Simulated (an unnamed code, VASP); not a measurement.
# Te2Pt (Moncheite) in two plane-wave programs

Aim: how closely do two programs agree when they are given the same cell, functional and k mesh? The cell comes out of the VASP series on this material, whose earlier steps may have relaxed, scaled or displaced it; both programs get it as it stands.

Main program and level: unnamed code; plane waves, with VASP 6.6.1 beside it; zone-centre phonons at LDA.

## (1) Starting point

Symmetry: P-3m1, No. 164, trigonal system. The conventional cell has a = 4.017 Å, b = 4.017 Å, c = 5.122 Å, α = 90.00°, β = 90.00°, γ = 120.00°. Te has 3 Pt at 2.68 Å nearest. Nearest to Pt lie 6 Te at 2.68 Å. Farther neighbours and most contacts between anions are not listed.

Structure file:

```
Te Pt
1.0
     4.01729    0.00000    0.00000
    -2.00864    3.47907    0.00000
     0.00000    0.00000    5.12167
Te Pt
2 1
Direct
  0.33333 0.66667 0.26236
  0.66667 0.33333 0.73764
  0.00000 0.00000 0.00000
```

## (2) VASP: zone-centre phonons, LDA

Second derivatives magnify differences that forces hide, and they need a tight electronic threshold.

Lines of VASP's logs that name or quote its potential files are left out.

INCAR

```
SYSTEM = Te2Pt
PREC = Accurate
ENCUT = 400
EDIFF = 1E-08
NELM = 100
ISMEAR = 1
SIGMA = 0.2
LREAL = .FALSE.
ALGO = Normal
GGA = CA
NBANDS = 17
LASPH = .TRUE.
LORBIT = 11
LWAVE = .FALSE.
LCHARG = .FALSE.
KPAR = 2
IBRION = 8
ISIF = 2
```

POSCAR

```
Te2Pt
1.0
    4.0172852372      0.0000000000      0.0000000000
   -2.0086426186      3.4790710697      0.0000000000
    0.0000000000      0.0000000000      5.1216661010
Te Pt
2 1
Direct
    0.3333333333      0.6666666667      0.2623624959
    0.6666666667      0.3333333333      0.7376375041
    0.0000000000      0.0000000000      0.0000000000
```

KPOINTS

```
Automatic mesh
0
Gamma
11 11 8
0 0 0
```

The projector-augmented-wave data sets are Te and Pt (LDA family, release 64).

Launch:

```sh
mpirun -np 2 vasp_std
```

Numbers of over 12 decimals in the logs are rounded to 6 here.

Log:

```text
[banner, memory and clock lines left out]
running    2 mpi-ranks, on    1 nodes
 distrk:  each k-point on    1 cores,    2 groups
 distr:  one band on    1 cores,    1 groups

 POSCAR found type information on POSCAR TePt
 POSCAR found :  2 types and       3 ions
 LDA part: xc-table for (Slater(with rela. corr.)+CA(PZ))
 , standard interpolation
 POSCAR, INCAR and KPOINTS ok, starting setup
 FFT: planning ... GRIDC
 FFT: planning ... GRID_SOFT
 FFT: planning ... GRID
 WAVECAR not read
 entering main loop
       N       E                     dE             d eps       ncg     rms          rms(c)
DAV:   1     0.877657331331E+02    0.87766E+02   -0.80292E+03  3812   0.884E+02
DAV:   2    -0.130578251425E+02   -0.10082E+03   -0.98158E+02  4705   0.182E+02
DAV:   3    -0.167936853465E+02   -0.37359E+01   -0.36986E+01  4538   0.363E+01
DAV:   4    -0.168441280101E+02   -0.50443E-01   -0.50425E-01  4998   0.452E+00
DAV:   5    -0.168450110670E+02   -0.88306E-03   -0.88304E-03  4757   0.510E-01    0.138E+01
DAV:   6    -0.165307747660E+02    0.31424E+00   -0.21768E+00  3894   0.125E+01    0.887E+00
DAV:   7    -0.164224181380E+02    0.10836E+00   -0.55586E-01  3848   0.715E+00    0.384E+00
DAV:   8    -0.163865874759E+02    0.35831E-01   -0.84161E-02  4041   0.240E+00    0.948E-01
DAV:   9    -0.163853342137E+02    0.12533E-02   -0.73508E-03  4287   0.660E-01    0.475E-01
DAV:  10    -0.163852176033E+02    0.11661E-03   -0.10433E-03  4244   0.217E-01    0.843E-02
DAV:  11    -0.163851946462E+02    0.22957E-04   -0.14464E-04  4140   0.816E-02    0.356E-02
DAV:  12    -0.163851953465E+02   -0.70022E-06   -0.90082E-06  4701   0.193E-02    0.274E-02
DAV:  13    -0.163851949345E+02    0.41195E-06   -0.12582E-06  4130   0.728E-03    0.720E-03
DAV:  14    -0.163851945527E+02    0.38185E-06   -0.13943E-06  4019   0.968E-03    0.182E-03
DAV:  15    -0.163851945539E+02   -0.12708E-08   -0.69494E-08  4249   0.162E-03
   1 F= -.16385195E+02 E0= -.16384207E+02  d E =-.296146E-02
 Linear response reoptimize wavefunctions to high precision
DAV:   1    -0.163851945530E+02    0.97111E-09   -0.57388E-09  3949   0.657E-04
DAV:   2    -0.163851945530E+02   -0.34561E-10   -0.18283E-10  2016   0.927E-05
 Linear response DOF=           4
 Linear response progress:
  Degree of freedom:   1/  4
       N       E                     dE             d eps       ncg     rms          rms(c)
RMM:   1    -0.446242203793E-01   -0.44624E-01    0.33277E-02 41339   0.110E+00
RMM:   2    -0.436434294654E-01    0.98079E-03   -0.15237E-03 25725   0.225E-01    0.932E-02
RMM:   3    -0.435155238187E-01    0.12791E-03   -0.63381E-05 27194   0.492E-02    0.608E-02
RMM:   4    -0.433982800405E-01    0.11724E-03   -0.24012E-05 28198   0.263E-02    0.860E-03
RMM:   5    -0.433958019380E-01    0.24781E-05   -0.68003E-07 28536   0.556E-03    0.480E-03
RMM:   6    -0.433955924557E-01    0.20948E-06   -0.73381E-08 28876   0.181E-03    0.183E-03
RMM:   7    -0.433957850918E-01   -0.19264E-06   -0.59914E-09 29171   0.502E-04    0.687E-04
RMM:   8    -0.433955317294E-01    0.25336E-06    0.19971E-07 29501   0.163E-04    0.137E-04
RMM:   9    -0.433953962073E-01    0.13552E-06    0.90387E-08 29505   0.711E-05    0.291E-05
RMM:  10    -0.433953865593E-01    0.96480E-08    0.10499E-08 29689   0.454E-05    0.126E-05
 first order change of Fermi-energy  -0.65121E-05
 force on displaced ion       1 direction 1 :  -5.823   0.000  -0.000
 Linear response progress:
  Degree of freedom:   2/  4
       N       E                     dE             d eps       ncg     rms          rms(c)
RMM:   1    -0.562971457387E-01   -0.56297E-01    0.33030E-02  9062   0.110E+00
RMM:   2    -0.543298681557E-01    0.19673E-02   -0.16887E-03  5816   0.234E-01    0.142E-01
RMM:   3    -0.541620791380E-01    0.16779E-03   -0.14054E-04  6210   0.667E-02    0.986E-02
RMM:   4    -0.540485687537E-01    0.11351E-03   -0.58147E-05  6241   0.432E-02    0.493E-02
RMM:   5    -0.539905823064E-01    0.57986E-04   -0.16932E-05  6302   0.235E-02    0.108E-02
RMM:   6    -0.539974211569E-01   -0.68389E-05   -0.69171E-07  6373   0.503E-03    0.561E-03
RMM:   7    -0.539977514145E-01   -0.33026E-06   -0.16881E-07  6457   0.181E-03    0.132E-03
RMM:   8    -0.539969538671E-01    0.79755E-06   -0.10342E-07  6484   0.812E-04    0.463E-04
RMM:   9    -0.539966866852E-01    0.26718E-06   -0.71070E-08  6657   0.124E-04    0.954E-05
RMM:  10    -0.539966986375E-01   -0.11952E-07   -0.37276E-08  6697   0.731E-05    0.592E-05
RMM:  11    -0.539966695595E-01    0.29078E-07   -0.88154E-08  6779   0.449E-05    0.132E-05
RMM:  12    -0.539966744567E-01   -0.48971E-08   -0.46240E-08  6806   0.365E-05    0.680E-06
 first order change of Fermi-energy  -0.75354E+00
 force on displaced ion       1 direction 3 :  -0.000   0.000  -8.387
 Linear response progress:
  Degree of freedom:   3/  4
       N       E                     dE             d eps       ncg     rms          rms(c)
RMM:   1    -0.260416383370E+00   -0.26042E+00   -0.26760E-01 15549   0.327E+00
RMM:   2    -0.254350402539E+00    0.60660E-02   -0.64007E-03 13783   0.472E-01    0.166E-01
RMM:   3    -0.254358091980E+00   -0.76894E-05   -0.26012E-04 14895   0.103E-01    0.101E-01
RMM:   4    -0.254826458628E+00   -0.46837E-03   -0.36014E-04 15490   0.104E-01    0.147E-02
RMM:   5    -0.254816801767E+00    0.96569E-05   -0.20701E-05 15261   0.278E-02    0.747E-03
RMM:   6    -0.254842908007E+00   -0.26106E-04   -0.57320E-07 15781   0.482E-03    0.171E-03
RMM:   7    -0.254823175954E+00    0.19732E-04   -0.14552E-07 15695   0.180E-03    0.764E-04
RMM:   8    -0.254818834696E+00    0.43413E-05   -0.20808E-07 15635   0.111E-03    0.151E-04
RMM:   9    -0.254817760612E+00    0.10741E-05   -0.55574E-08 16495   0.436E-04    0.946E-05
RMM:  10    -0.254817830276E+00   -0.69664E-07    0.15237E-08 15916   0.210E-04    0.228E-05
RMM:  11    -0.254817832771E+00   -0.24951E-08   -0.24289E-08 16548   0.840E-05    0.110E-05
 first order change of Fermi-energy   0.46565E-04
 force on displaced ion       3 direction 1 : -12.276   0.000   0.000
 Linear response progress:
  Degree of freedom:   4/  4
       N       E                     dE             d eps       ncg     rms          rms(c)
RMM:   1    -0.271119448418E+00   -0.27112E+00   -0.26934E-01  6440   0.327E+00
RMM:   2    -0.264878568855E+00    0.62409E-02   -0.62069E-03  5625   0.487E-01    0.184E-01
RMM:   3    -0.264770747756E+00    0.10782E-03   -0.38286E-04  6105   0.120E-01    0.105E-01
RMM:   4    -0.265113063851E+00   -0.34232E-03   -0.40489E-04  6282   0.105E-01    0.226E-02
RMM:   5    -0.265169380251E+00   -0.56316E-04   -0.22353E-05  6168   0.272E-02    0.743E-03
RMM:   6    -0.265173033223E+00   -0.36530E-05   -0.33020E-07  6447   0.363E-03    0.240E-03
RMM:   7    -0.265155685726E+00    0.17347E-04   -0.63446E-08  6425   0.146E-03    0.821E-04
RMM:   8    -0.265147033573E+00    0.86522E-05   -0.30494E-08  6513   0.606E-04    0.188E-04
RMM:   9    -0.265146171758E+00    0.86181E-06   -0.38408E-09  6556   0.230E-04    0.614E-05
RMM:  10    -0.265145935507E+00    0.23625E-06   -0.30689E-09  6613   0.943E-05    0.146E-05
RMM:  11    -0.265145899817E+00    0.35690E-07   -0.27995E-08  6821   0.632E-05    0.707E-06
RMM:  12    -0.265145938048E+00   -0.38232E-07   -0.14050E-08  6760   0.540E-05    0.144E-06
RMM:  13    -0.265145931987E+00    0.60615E-08   -0.10172E-08  6681   0.516E-05    0.811E-07
 first order change of Fermi-energy  -0.32778E-03
 force on displaced ion       3 direction 3 :   0.000   0.000 -10.978
 Linear response finished
```

From OUTCAR (step 2):

```text
ion  position               nearest neighbor table
   1  0.333  0.667  0.262-   3 2.68   3 2.68   3 2.68   2 3.36   2 3.36   2 3.36   2 3.55   2 3.55
                             2 3.55
   2  0.667  0.333  0.738-   3 2.68   3 2.68   3 2.68   1 3.36   1 3.36   1 3.36   1 3.55   1 3.55
                             1 3.55
   3  0.000  0.000  0.000-   1 2.68   2 2.68   2 2.68   1 2.68   2 2.68   1 2.68

  LATTYP: Found a hexagonal cell.
 ALAT       =     4.0172852372
 C/A-ratio  =     1.2749072567

 Subroutine GETGRP returns: Found 12 space group operations
 (whereof 12 operations were pure point group operations)

The static configuration has the point symmetry D_3d.

 Found    110 irreducible k-points:

   k-points           NKPTS =    110   k-points in BZ     NKDIM =    110   number of bands    NBANDS=     17

   dimension x,y,z NGX =    28 NGY =   28 NGZ =   36
   dimension x,y,z NGXF=    56 NGYF=   56 NGZF=   72

   ENCUT  =  400.0 eV  29.40 Ry    5.42 a.u.   6.55  6.55  8.35*2*pi/ulx,y,z

   NELECT =      22.0000    total number of electrons

 k-points in reciprocal lattice and weights: Automatic mesh
   0.00000000  0.00000000  0.00000000       0.001
   0.09090909 -0.00000000  0.00000000       0.006
   0.18181818  0.00000000  0.00000000       0.006
   0.27272727 -0.00000000  0.00000000       0.006
   0.36363636  0.00000000  0.00000000       0.006
   0.45454545 -0.00000000  0.00000000       0.006
   0.09090909  0.09090909  0.00000000       0.006
   0.18181818  0.09090909  0.00000000       0.012
   0.27272727  0.09090909  0.00000000       0.012
[...]
0.27272727  0.27272727  0.50000000       0.006
   0.36363636  0.27272727  0.50000000       0.006

 average (electrostatic) potential at core
       1 -87.0398       2 -87.0398       3 -65.9410

  Total        0.0652626      0.0652626     -0.1653905      0.0000000      0.0000000     -0.0000000
  in kB        1.4607223      1.4607223     -3.7018082      0.0000000      0.0000000     -0.0000000
  external PRESSURE =      -0.2601212 kB  Pullay stress =       0.0000000 kB

  energy-cutoff  :      400.00
  volume of cell :       71.58
      direct lattice vectors                 reciprocal lattice vectors
     4.017285237  0.000000000  0.000000000     0.248924321  0.143716524  0.000000000
    -2.008642619  3.479071070  0.000000000     0.000000000  0.287433047  0.000000000
     0.000000000  0.000000000  5.121666101     0.000000000  0.000000000  0.195248964

 POSITION                                       TOTAL-FORCE (eV/Angst)
 -----------------------------------------------------------------------------------
     -0.00000      2.31938      1.34373        -0.000000      0.000000      0.036096
      2.00864      1.15969      3.77793         0.000000     -0.000000     -0.036096
      0.00000      0.00000      0.00000        -0.000000      0.000000      0.000000
 -----------------------------------------------------------------------------------
    total drift:                                0.000000     -0.000000     -0.000000

 Eigenvectors and eigenvalues of the dynamical matrix
 ----------------------------------------------------

   1 f  =    5.209261 THz    32.730750 2PiTHz  173.762234 cm-1    21.543762 meV
             X         Y         Z           dx          dy          dz
     -0.000000  2.319381  1.343733     0.000006    0.465428   -0.000000
      2.008643  1.159690  3.777933     0.000006    0.465428    0.000000
      0.000000  0.000000  0.000000    -0.000009   -0.752830    0.000000

   2 f  =    5.209261 THz    32.730750 2PiTHz  173.762234 cm-1    21.543762 meV
             X         Y         Z           dx          dy          dz
     -0.000000  2.319381  1.343733     0.465428   -0.000006   -0.000000
      2.008643  1.159690  3.777933     0.465428   -0.000006    0.000000
      0.000000  0.000000  0.000000    -0.752830    0.000009    0.000000

   3 f  =    4.927197 THz    30.958489 2PiTHz  164.353587 cm-1    20.377239 meV
             X         Y         Z           dx          dy          dz
     -0.000000  2.319381  1.343733     0.000000   -0.000000   -0.465564
      2.008643  1.159690  3.777933    -0.000000   -0.000000   -0.465564
      0.000000  0.000000  0.000000     0.000000    0.000000    0.752662

   4 f  =    4.647954 THz    29.203954 2PiTHz  155.039042 cm-1    19.222383 meV
             X         Y         Z           dx          dy          dz
     -0.000000  2.319381  1.343733    -0.000000   -0.000000   -0.707107
      2.008643  1.159690  3.777933    -0.000000   -0.000000    0.707107
      0.000000  0.000000  0.000000     0.000000    0.000000    0.000000

   5 f  =    3.247948 THz    20.407459 2PiTHz  108.339881 cm-1    13.432427 meV
             X         Y         Z           dx          dy          dz
     -0.000000  2.319381  1.343733    -0.000000   -0.707107   -0.000000
      2.008643  1.159690  3.777933     0.000000    0.707107    0.000000
      0.000000  0.000000  0.000000    -0.000000   -0.000000    0.000000

   6 f  =    3.247948 THz    20.407459 2PiTHz  108.339881 cm-1    13.432427 meV
             X         Y         Z           dx          dy          dz
     -0.000000  2.319381  1.343733     0.707107   -0.000000    0.000000
      2.008643  1.159690  3.777933    -0.707107    0.000000   -0.000000
      0.000000  0.000000  0.000000     0.000000   -0.000000    0.000000

   7 f/i=    0.000026 THz     0.000162 2PiTHz    0.000860 cm-1     0.000107 meV
             X         Y         Z           dx          dy          dz
     -0.000000  2.319381  1.343733     0.072815   -0.527328    0.000000
      2.008643  1.159690  3.777933     0.072815   -0.527328    0.000000
      0.000000  0.000000  0.000000     0.090034   -0.652028    0.000000

   8 f/i=    0.000026 THz     0.000162 2PiTHz    0.000860 cm-1     0.000107 meV
             X         Y         Z           dx          dy          dz
     -0.000000  2.319381  1.343733     0.527328    0.072815   -0.000000
      2.008643  1.159690  3.777933     0.527328    0.072815    0.000000
      0.000000  0.000000  0.000000     0.652028    0.090034    0.000000

   9 f/i=    0.001284 THz     0.008067 2PiTHz    0.042825 cm-1     0.005310 meV
             X         Y         Z           dx          dy          dz
     -0.000000  2.319381  1.343733     0.000000    0.000000    0.532212
      2.008643  1.159690  3.777933     0.000000    0.000000    0.532212
      0.000000  0.000000  0.000000    -0.000000    0.000000    0.658407

 ELASTIC MODULI CONTR FROM IONIC RELAXATION (kBar)
 Direction    XX          YY          ZZ          XY          YZ          ZX
 --------------------------------------------------------------------------------
 XX        -434.6609   -272.2611   -402.8131     -0.0000    170.3309      0.0000
 YY        -272.2611   -434.6609   -402.8131     -0.0000   -170.3309      0.0000
 ZZ        -402.8131   -402.8131   -459.0560     -0.0000     -0.0000      0.0000
 XY          -0.0000     -0.0000     -0.0000    -81.1999     -0.0000    141.2464
 YZ         170.3309   -170.3309     -0.0000     -0.0000   -357.2987      0.0000
 ZX           0.0000      0.0000      0.0000    141.2464      0.0000   -245.6967
 --------------------------------------------------------------------------------
```

Energies printed during the response cycles are not total energies of the cell.

(Part 1 of 2 ends here.)

[Lines on the potential files, build, host, timing and source positions are cut from VASP's logs without a mark.]

[Logs are printed without paths, hosts, clocks, repeated set-up lines and the standing remarks that a program may print on its own settings, such as how far it seeks lower states.]

[Hosts, paths, dates, database ids (printed as entryN), source tags and the programs' standing remarks are cut or masked in the printed files.]
